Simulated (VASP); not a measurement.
# NbB2 (P6/mmm) in VASP: a series of runs

One crystal, NbB2, is run at these levels: PBEsol; tasks: single point.

Program: VASP 6.6.1. These are calculated values, not measurements. Logs are shortened: lines on timing, memory, paths and dates and some standing lists are left out, and cuts for length are marked.

## (1) The structure

Symmetry: P6/mmm, No. 191, hexagonal system. Conventional cell: a = 3.086 Å, b = 3.086 Å, c = 3.141 Å, α = 90.00°, β = 90.00°, γ = 120.00°. Nb (site symmetry 6/mmm) is surrounded by 12 B at 2.37 Å. B (site symmetry -6m2) has 3 B at 1.78 Å as nearest neighbours.

## (2) Single point, PBEsol

INCAR

```
PREC = Accurate
ENCUT = 520
EDIFF = 1E-6
ISMEAR = -1
SIGMA = 0.05
LREAL = False
LASPH = True
NELM = 80
ALGO = Normal
ISIF = 2
LWAVE = False
LCHARG = False
GGA = PS
NBANDS = 16
```

KPOINTS

```
Automatic mesh
0
Gamma
  13 13 11
```

POSCAR

```
NbB2
1.0
    3.0860000000      0.0000000000      0.0000000000
   -1.5430000000      2.6725544000      0.0000000000
    0.0000000000      0.0000000000      3.1407000000
Nb B
1 2
Direct
    0.0000000000      0.0000000000      0.0000000000
    0.3333333333      0.6666666667      0.5000000000
    0.6666666667      0.3333333333      0.5000000000
```

Potentials or basis: VASP PAW PBE potentials, release 64 (Nb_sv, B).

Launch:

```
$ cat potpaw_PBE.64/Nb_sv/POTCAR potpaw_PBE.64/B/POTCAR > POTCAR
$ mpirun -np 1 vasp_std > vasp.out
```

OUTCAR:

```text
PREC = Accurate
   ENCUT = 520
   EDIFF = 1E-6
   ISMEAR = -1
   LREAL = False
   LASPH = True
   NELM = 80
   ISIF = 2
   GGA = PS

 ion  position               nearest neighbor table
   1  0.000  0.000  0.000-   2 2.37   3 2.37   2 2.37   3 2.37   3 2.37   3 2.37   2 2.37   2 2.37
                             3 2.37   3 2.37   2 2.37   2 2.37
   2  0.333  0.667  0.500-   3 1.78   3 1.78   3 1.78   1 2.37   1 2.37   1 2.37   1 2.37   1 2.37
                             1 2.37
   3  0.667  0.333  0.500-   2 1.78   2 1.78   2 1.78   1 2.37   1 2.37   1 2.37   1 2.37   1 2.37
                             1 2.37

  LATTYP: Found a hexagonal cell.
 ALAT       =     3.0860000000
 C/A-ratio  =     1.0177252106

  Lattice vectors:

 A1 = (   3.0860000000,   0.0000000000,   0.0000000000)
 A2 = (  -1.5430000000,   2.6725544000,   0.0000000000)
 A3 = (   0.0000000000,   0.0000000000,   3.1407000000)

Analysis of symmetry for initial positions (statically):
=====================================================================
 Subroutine PRICEL returns:
 Original cell was already a primitive cell.

 Routine SETGRP: Setting up the symmetry group for a
 hexagonal supercell.

 Subroutine GETGRP returns: Found 24 space group operations
 (whereof 24 operations were pure point group operations)
 out of a pool of 24 trial point group operations.

The static configuration has the point symmetry D_6h.

Analysis of symmetry for dynamics (positions and initial velocities):
=====================================================================
 Subroutine PRICEL returns:
 Original cell was already a primitive cell.

 Routine SETGRP: Setting up the symmetry group for a
 hexagonal supercell.

 Subroutine GETGRP returns: Found 24 space group operations
 (whereof 24 operations were pure point group operations)
 out of a pool of 24 trial point group operations.

The dynamic configuration has the point symmetry D_6h.

 Subroutine INISYM returns: Found 24 space group operations
 (whereof 24 operations are pure point group operations),
 and found     1 'primitive' translations

----------------------------------------------------------------------------------------

                                     Primitive cell

  volume of cell :      25.9029

  direct lattice vectors                    reciprocal lattice vectors
     3.086000000  0.000000000  0.000000000     0.324044070  0.187086931  0.000000000
    -1.543000000  2.672554400  0.000000000     0.000000000  0.374173862  0.000000000
     0.000000000  0.000000000  3.140700000     0.000000000  0.000000000  0.318400357

  length of vectors
     3.086000000  3.086000003  3.140700000     0.374173862  0.374173862  0.318400357

  position of ions in fractional coordinates (direct lattice)
     0.000000000  0.000000000  0.000000000
     0.333333333  0.666666667  0.500000000
     0.666666667  0.333333333  0.500000000

  ion indices of the primitive-cell ions
   primitive index   ion index
                 1           1
                 2           2
                 3           3

----------------------------------------------------------------------------------------

 KPOINTS: Automatic mesh

Automatic generation of k-mesh.
 Grid dimensions read from file:
 generate k-points for:   13   13   11

 Generating k-lattice:

  Cartesian coordinates                     Fractional coordinates (reciprocal lattice)
     0.024926467  0.014391302  0.000000000     0.076923077 -0.000000000  0.000000000
     0.000000000  0.028782605  0.000000000     0.000000000  0.076923077  0.000000000
     0.000000000  0.000000000  0.028945487     0.000000000  0.000000000  0.090909091

  Length of vectors
     0.028782605  0.028782605  0.028945487

  Shift w.r.t. Gamma in fractional coordinates (k-lattice)
     0.000000000  0.000000000  0.000000000

 Subroutine IBZKPT returns following result:
 ===========================================

 Found    126 irreducible k-points:

 Following reciprocal coordinates:
            Coordinates               Weight
  0.000000  0.000000  0.000000      1.000000
  0.076923 -0.000000  0.000000      6.000000
  0.153846  0.000000  0.000000      6.000000
  0.230769 -0.000000  0.000000      6.000000
  0.307692  0.000000  0.000000      6.000000
  0.384615 -0.000000  0.000000      6.000000
[... 16 lines left out ...]
  0.076923 -0.000000  0.090909     12.000000
  0.153846  0.000000  0.090909     12.000000
 [... further k-points ...]
   k-points           NKPTS =    126   k-points in BZ     NKDIM =    126   number of bands    NBANDS=     16
   number of dos      NEDOS =    301   number of ions     NIONS =      3
   total plane-waves  NPLWV =  13824
   dimension x,y,z NGX =    24 NGY =   24 NGZ =   24
   dimension x,y,z NGXF=    48 NGYF=   48 NGZF=   48
   ions per type =               1   2
   NGX,Y,Z   is equivalent  to a cutoff of  12.93, 12.93, 12.70 a.u.
   NGXF,Y,Z  is equivalent  to a cutoff of  25.86, 25.86, 25.41 a.u.
 SYSTEM =  unknown system
   PREC   = accura    normal or accurate (medium, high low for compatibility)
   ISTART =      0    job   : 0-new  1-cont  2-samecut
   ICHARG =      2    charge: 1-file 2-atom 10-const
   ISPIN  =      1    spin polarized calculation?
   LNONCOLLINEAR =      F non collinear calculations
   LSORBIT =      F    spin-orbit coupling
   LASPH  =      T    aspherical Exc in radial PAW
   ENCUT  =  520.0 eV  38.22 Ry    6.18 a.u.   5.74  5.74  5.84*2*pi/ulx,y,z
   NELM   =     80;   NELMIN=  2; NELMDL= -5     # of ELM steps
   EDIFF  = 0.1E-05   stopping-criterion for ELM
   LREAL  =      F    real-space projection
   EDIFFG = 0.1E-04   stopping-criterion for IOM
   NSW    =      0    number of steps for IOM
   IBRION =     -1    ionic relax: 0-MD 1-quasi-New 2-CG
   NFREE  =      0    steps in history (QN), initial steepest desc. (CG)
   ISIF   =      2    stress and relaxation
   ISYM   =      2    0-nonsym 1-usesym 2-fastsym
   POTIM  = 0.5000    time-step for ionic-motion
   TEBEG  =    0.0;   TEEND  =   0.0 temperature during run
   PSTRESS=    0.0 pullay stress
   NELECT =      19.0000    total number of electrons
   NUPDOWN=      -1.0000    fix difference up-down
   EMIN   =  10.00;   EMAX   =-10.00  energy-range for DOS
   EFERMI =   0.00;   METHOD = LEGACY
   ISMEAR =    -1;   SIGMA  =   0.05  broadening in eV -4-tet -1-fermi 0-gaus
   EFERMI_NEDOS =   21; number of points for ismear=-14 and -15
   IALGO  =     38    algorithm
   IMIX   =      4    mixing-type and parameters
     AMIX     =   0.40;   BMIX     =  1.00
     AMIX_MAG =   1.60;   BMIX_MAG =  1.00
  volume/ion in A,a.u.               =       8.63        58.27
  Fermi-wavevector in a.u.,A,eV,Ry     =   1.476419  2.790028 29.658170  2.179814
  Thomas-Fermi vector in A             =   2.590948
   LORBIT       =      0    0 simple, 1 ext, 2 COOP (PROOUT), +10 PAW based schemes
   GGA     = PS    functional components
   LHFCALC =     F    Hartree Fock is set to
   AEXX    =    0.0000 exact exchange contribution
   IVDW    =     0    specifies the selected vdW correction
   LEPSILON=     F    determine dielectric tensor
   LRPA    =     F    only Hartree local field effects (RPA)
 non-spin polarized calculation
  energy-cutoff  :      520.00
  volume of cell :       25.90
 maximum number of plane-waves:       714
 NGX is ok and might be reduce to    24
   NGX = 11   NGY = 11   NGZ = 11

 number of electron      19.0000003 magnetization

 Free energy of the ion-electron system (eV)
  ---------------------------------------------------
  ext. energy  EPLUGINS =         0.00000000
  ---------------------------------------------------
  free energy    TOTEN  =       -27.31087000 eV

  energy without entropy =      -27.30357980  energy(sigma->0) =      -27.30722490

 E-fermi :  13.4427     XC(G=0): -13.5037

 val. band max:       13.4226919028   @ k =   0.3077   0.2308   0.0000
 cond. band min:      13.4513792225   @ k =   0.2308  -0.0000   0.4545
 fundamental gap:      0.0286873197
 Fermi energy:        13.4426672565

 k-point     1 :       0.0000    0.0000    0.0000
  band No.  band energies     occupation
      1     -42.1322      2.00000
      2     -18.3064      2.00000
      3     -17.9186      2.00000
      4     -17.9186      2.00000
      5      -1.2407      2.00000
      6       8.4330      2.00000
[... 8 lines left out ...]
     15      17.5053      0.00000
     16      17.5053      0.00000

 k-point     2 :       0.0769   -0.0000    0.0000
  band No.  band energies     occupation
      1     -42.1265      2.00000
      2     -18.2983      2.00000
      3     -17.9696      2.00000
      4     -17.9299      2.00000
      5      -1.1119      2.00000
      6       8.1394      2.00000
[... 8 lines left out ...]
     15      18.5413      0.00000
     16      18.7183      0.00000

 k-point     3 :       0.1538    0.0000    0.0000
  band No.  band energies     occupation
      1     -42.1108      2.00000
      2     -18.2760      2.00000
      3     -18.1089      2.00000
      4     -17.9613      2.00000
      5      -0.7395      2.00000
      6       7.4066      2.00000
[... 8 lines left out ...]
     15      19.4397      0.00000
     16      20.0523      0.00000

 k-point     4 :       0.2308   -0.0000    0.0000
  band No.  band energies     occupation
      1     -42.0886      2.00000
      2     -18.3003      2.00000
      3     -18.2443      2.00000
      4     -18.0052      2.00000
      5      -0.1604      2.00000
      6       6.4798      2.00000
[... 8 lines left out ...]
     15      19.9488      0.00000
     16      20.8502      0.00000
[... 324 lines left out ...]
 k-point    22 :       0.0000    0.0000    0.0909
  band No.  band energies     occupation
      1     -42.1286      2.00000
      2     -18.3564      2.00000
      3     -17.9143      2.00000
      4     -17.9143      2.00000
      5      -1.0809      2.00000
      6       8.4182      2.00000
[... 8 lines left out ...]
     15      18.4432      0.00000
     16      18.4432      0.00000

 k-point    23 :       0.0769   -0.0000    0.0909
  band No.  band energies     occupation
      1     -42.1229      2.00000
      2     -18.3481      2.00000
      3     -17.9650      2.00000
      4     -17.9256      2.00000
      5      -0.9557      2.00000
      6       8.2300      2.00000
[... 8 lines left out ...]
     15      18.7652      0.00000
     16      19.0234      0.00000

 k-point    24 :       0.1538    0.0000    0.0909
  band No.  band energies     occupation
      1     -42.1072      2.00000
      2     -18.3251      2.00000
      3     -18.1033      2.00000
      4     -17.9567      2.00000
      5      -0.5943      2.00000
      6       7.4552      2.00000
[... 8 lines left out ...]
     15      19.1328      0.00000
     16      20.3090      0.00000

 [... further k-points ...]
[... 5 lines left out ...]
  --------------------------------------------------------------------------------------
  -------------------------------------------------------------------------------------
  Total        1.9886531      1.9886531      4.2030970      0.0000000      0.0000000      0.0000000
  in kB      123.0044105    123.0044109    259.9746890      0.0000000      0.0000000      0.0000000
  external PRESSURE =     168.6611701 kB  Pullay stress =       0.0000000 kB

 VOLUME and BASIS-vectors are now :
 -----------------------------------------------------------------------------
  energy-cutoff  :      520.00
  volume of cell :       25.90
      direct lattice vectors                 reciprocal lattice vectors
     3.086000000  0.000000000  0.000000000     0.324044070  0.187086931  0.000000000
    -1.543000000  2.672554400  0.000000000     0.000000000  0.374173862  0.000000000
     0.000000000  0.000000000  3.140700000     0.000000000  0.000000000  0.318400357

 POSITION                                       TOTAL-FORCE (eV/Angst)
 -----------------------------------------------------------------------------------
      0.00000      0.00000      0.00000        -0.000000     -0.000000      0.000000
     -0.00000      1.78170      1.57035         0.000000      0.000000      0.000000
      1.54300      0.89085      1.57035         0.000000     -0.000000      0.000000
 -----------------------------------------------------------------------------------
    total drift:                               -0.000000      0.000000      0.000000

  FREE ENERGIE OF THE ION-ELECTRON SYSTEM (eV)
  ---------------------------------------------------
  free  energy   TOTEN  =       -27.3108700014 eV

  energy  without entropy=      -27.3035798050  energy(sigma->0) =      -27.30722490
```

Run time: 37 s. Hardware: 1 thread of AMD EPYC 7R13 (Zen 3), shared host; peak memory 0.14 GiB.

Results:

| Quantity | Value |
| --- | --- |
| Free energy | -27.3109 eV |
| Pressure | 16.9 GPa |
| Band gap on the k mesh | none (metal or under the smearing width) |

Levels at points of the mesh, in eV from the Fermi level:
```tsv
k point	band 7	band 8	band 9	band 10	band 11	band 12
(0.00, 0.00, 0.00)	-5.01	-4.61	-2.78	1.38	1.38	3.79
```

Caveat: so large a pressure means that the cell lies far from this level's equilibrium, or that cutoff or potentials fall short; the potentials were made for another functional, which shifts forces and pressure.

## (3) Single point, PBEsol

This run uses another cell than the first one, of 8.79 Å³/atom, 1.018 times its volume.

INCAR

```
SYSTEM = NbB2
PREC = Accurate ; ENCUT = 520
EDIFF = 1E-6 ; ISMEAR = -1
SIGMA = 0.05 ; LREAL = .False.
LASPH = .True. ; NELM = 80
ALGO = Normal ; ISIF = 2
LWAVE = .False. ; LCHARG = .False.
GGA = PS ; NBANDS = 16
```

KPOINTS

```
regular mesh
0
Gamma
  13 13 11
  0 0 0
```

Edit POSCAR of step 2 so:

```diff
@@ -4,3 +4,3 @@
    -1.5430000000      2.6725544000      0.0000000000
-    0.0000000000      0.0000000000      3.1407000000
+    0.0000000000      0.0000000000      3.1958000000
 Nb B
```

Potentials or basis: VASP PAW PBE potentials, release 64 (Nb_sv, B).

Launch:

```
$ cat potpaw_PBE.64/Nb_sv/POTCAR potpaw_PBE.64/B/POTCAR > POTCAR
$ mpirun -np 1 vasp_std > vasp.out
```

OUTCAR:

```text
SYSTEM = NbB2
   PREC = Accurate
   ENCUT = 520
   EDIFF = 1E-6
   ISMEAR = -1
   LREAL = .False.
   LASPH = .True.
   NELM = 80
   ISIF = 2
   GGA = PS

 ion  position               nearest neighbor table
   1  0.000  0.000  0.000-   2 2.39   3 2.39   2 2.39   3 2.39   3 2.39   3 2.39   2 2.39   2 2.39
                             3 2.39   3 2.39   2 2.39   2 2.39
   2  0.333  0.667  0.500-   3 1.78   3 1.78   3 1.78   1 2.39   1 2.39   1 2.39   1 2.39   1 2.39
                             1 2.39
   3  0.667  0.333  0.500-   2 1.78   2 1.78   2 1.78   1 2.39   1 2.39   1 2.39   1 2.39   1 2.39
                             1 2.39

  LATTYP: Found a hexagonal cell.
[... 655 lines left out ...]
  --------------------------------------------------------------------------------------
  -------------------------------------------------------------------------------------
  Total        1.3682986      1.3682986      2.5901884      0.0000000      0.0000000     -0.0000000
  in kB       83.1743446     83.1743449    157.4489849      0.0000000      0.0000000     -0.0000000
  external PRESSURE =     107.9325581 kB  Pullay stress =       0.0000000 kB

 VOLUME and BASIS-vectors are now :
 -----------------------------------------------------------------------------
  energy-cutoff  :      520.00
  volume of cell :       26.36
      direct lattice vectors                 reciprocal lattice vectors
     3.086000000  0.000000000  0.000000000     0.324044070  0.187086931  0.000000000
    -1.543000000  2.672554400  0.000000000     0.000000000  0.374173862  0.000000000
     0.000000000  0.000000000  3.195800000     0.000000000  0.000000000  0.312910695

 POSITION                                       TOTAL-FORCE (eV/Angst)
 -----------------------------------------------------------------------------------
      0.00000      0.00000      0.00000         0.000000     -0.000000      0.000000
     -0.00000      1.78170      1.59790         0.000000     -0.000000      0.000000
      1.54300      0.89085      1.59790        -0.000000      0.000000      0.000000
 -----------------------------------------------------------------------------------
    total drift:                               -0.000000      0.000000      0.000000

  FREE ENERGIE OF THE ION-ELECTRON SYSTEM (eV)
  ---------------------------------------------------
  free  energy   TOTEN  =       -27.3702363144 eV

  energy  without entropy=      -27.3627399071  energy(sigma->0) =      -27.36648811
```

stdout:

```text
POSCAR found type information on POSCAR NbB
 POSCAR found :  2 types and       3 ions
 scaLAPACK will be used
 -----------------------------------------------------------------------------
|                                                                             |
|                                                                             |
|     You enforced a specific xc type in the INCAR file but a different       |
|     I HOPE YOU KNOW WHAT YOU ARE DOING!                                     |
|                                                                             |
 -----------------------------------------------------------------------------

 LDA part: xc-table for (Slater+PW92), standard interpolation
 POSCAR, INCAR and KPOINTS ok, starting setup
 FFT: planning ... GRIDC
 FFT: planning ... GRID_SOFT
 FFT: planning ... GRID
 WAVECAR not read
 entering main loop
```

Wall time 35 s (1 thread of AMD EPYC 7R13 (Zen 3), shared host); peak memory 0.14 GiB.

Results:

```yaml
Free_energy: -27.3702 eV
Pressure: 10.8 GPa
Band_gap_on_the_k_mesh: none (metal or under the smearing width)
```

Stress tensor (GPa, compression positive):
```
 8.32  0.00  0.00
 0.00  8.32  0.00
 0.00  0.00 15.74
```

Caveat: the PAW data sets were made with another functional, which shifts forces and pressure a little.

(Continued in part 2 of 2.)
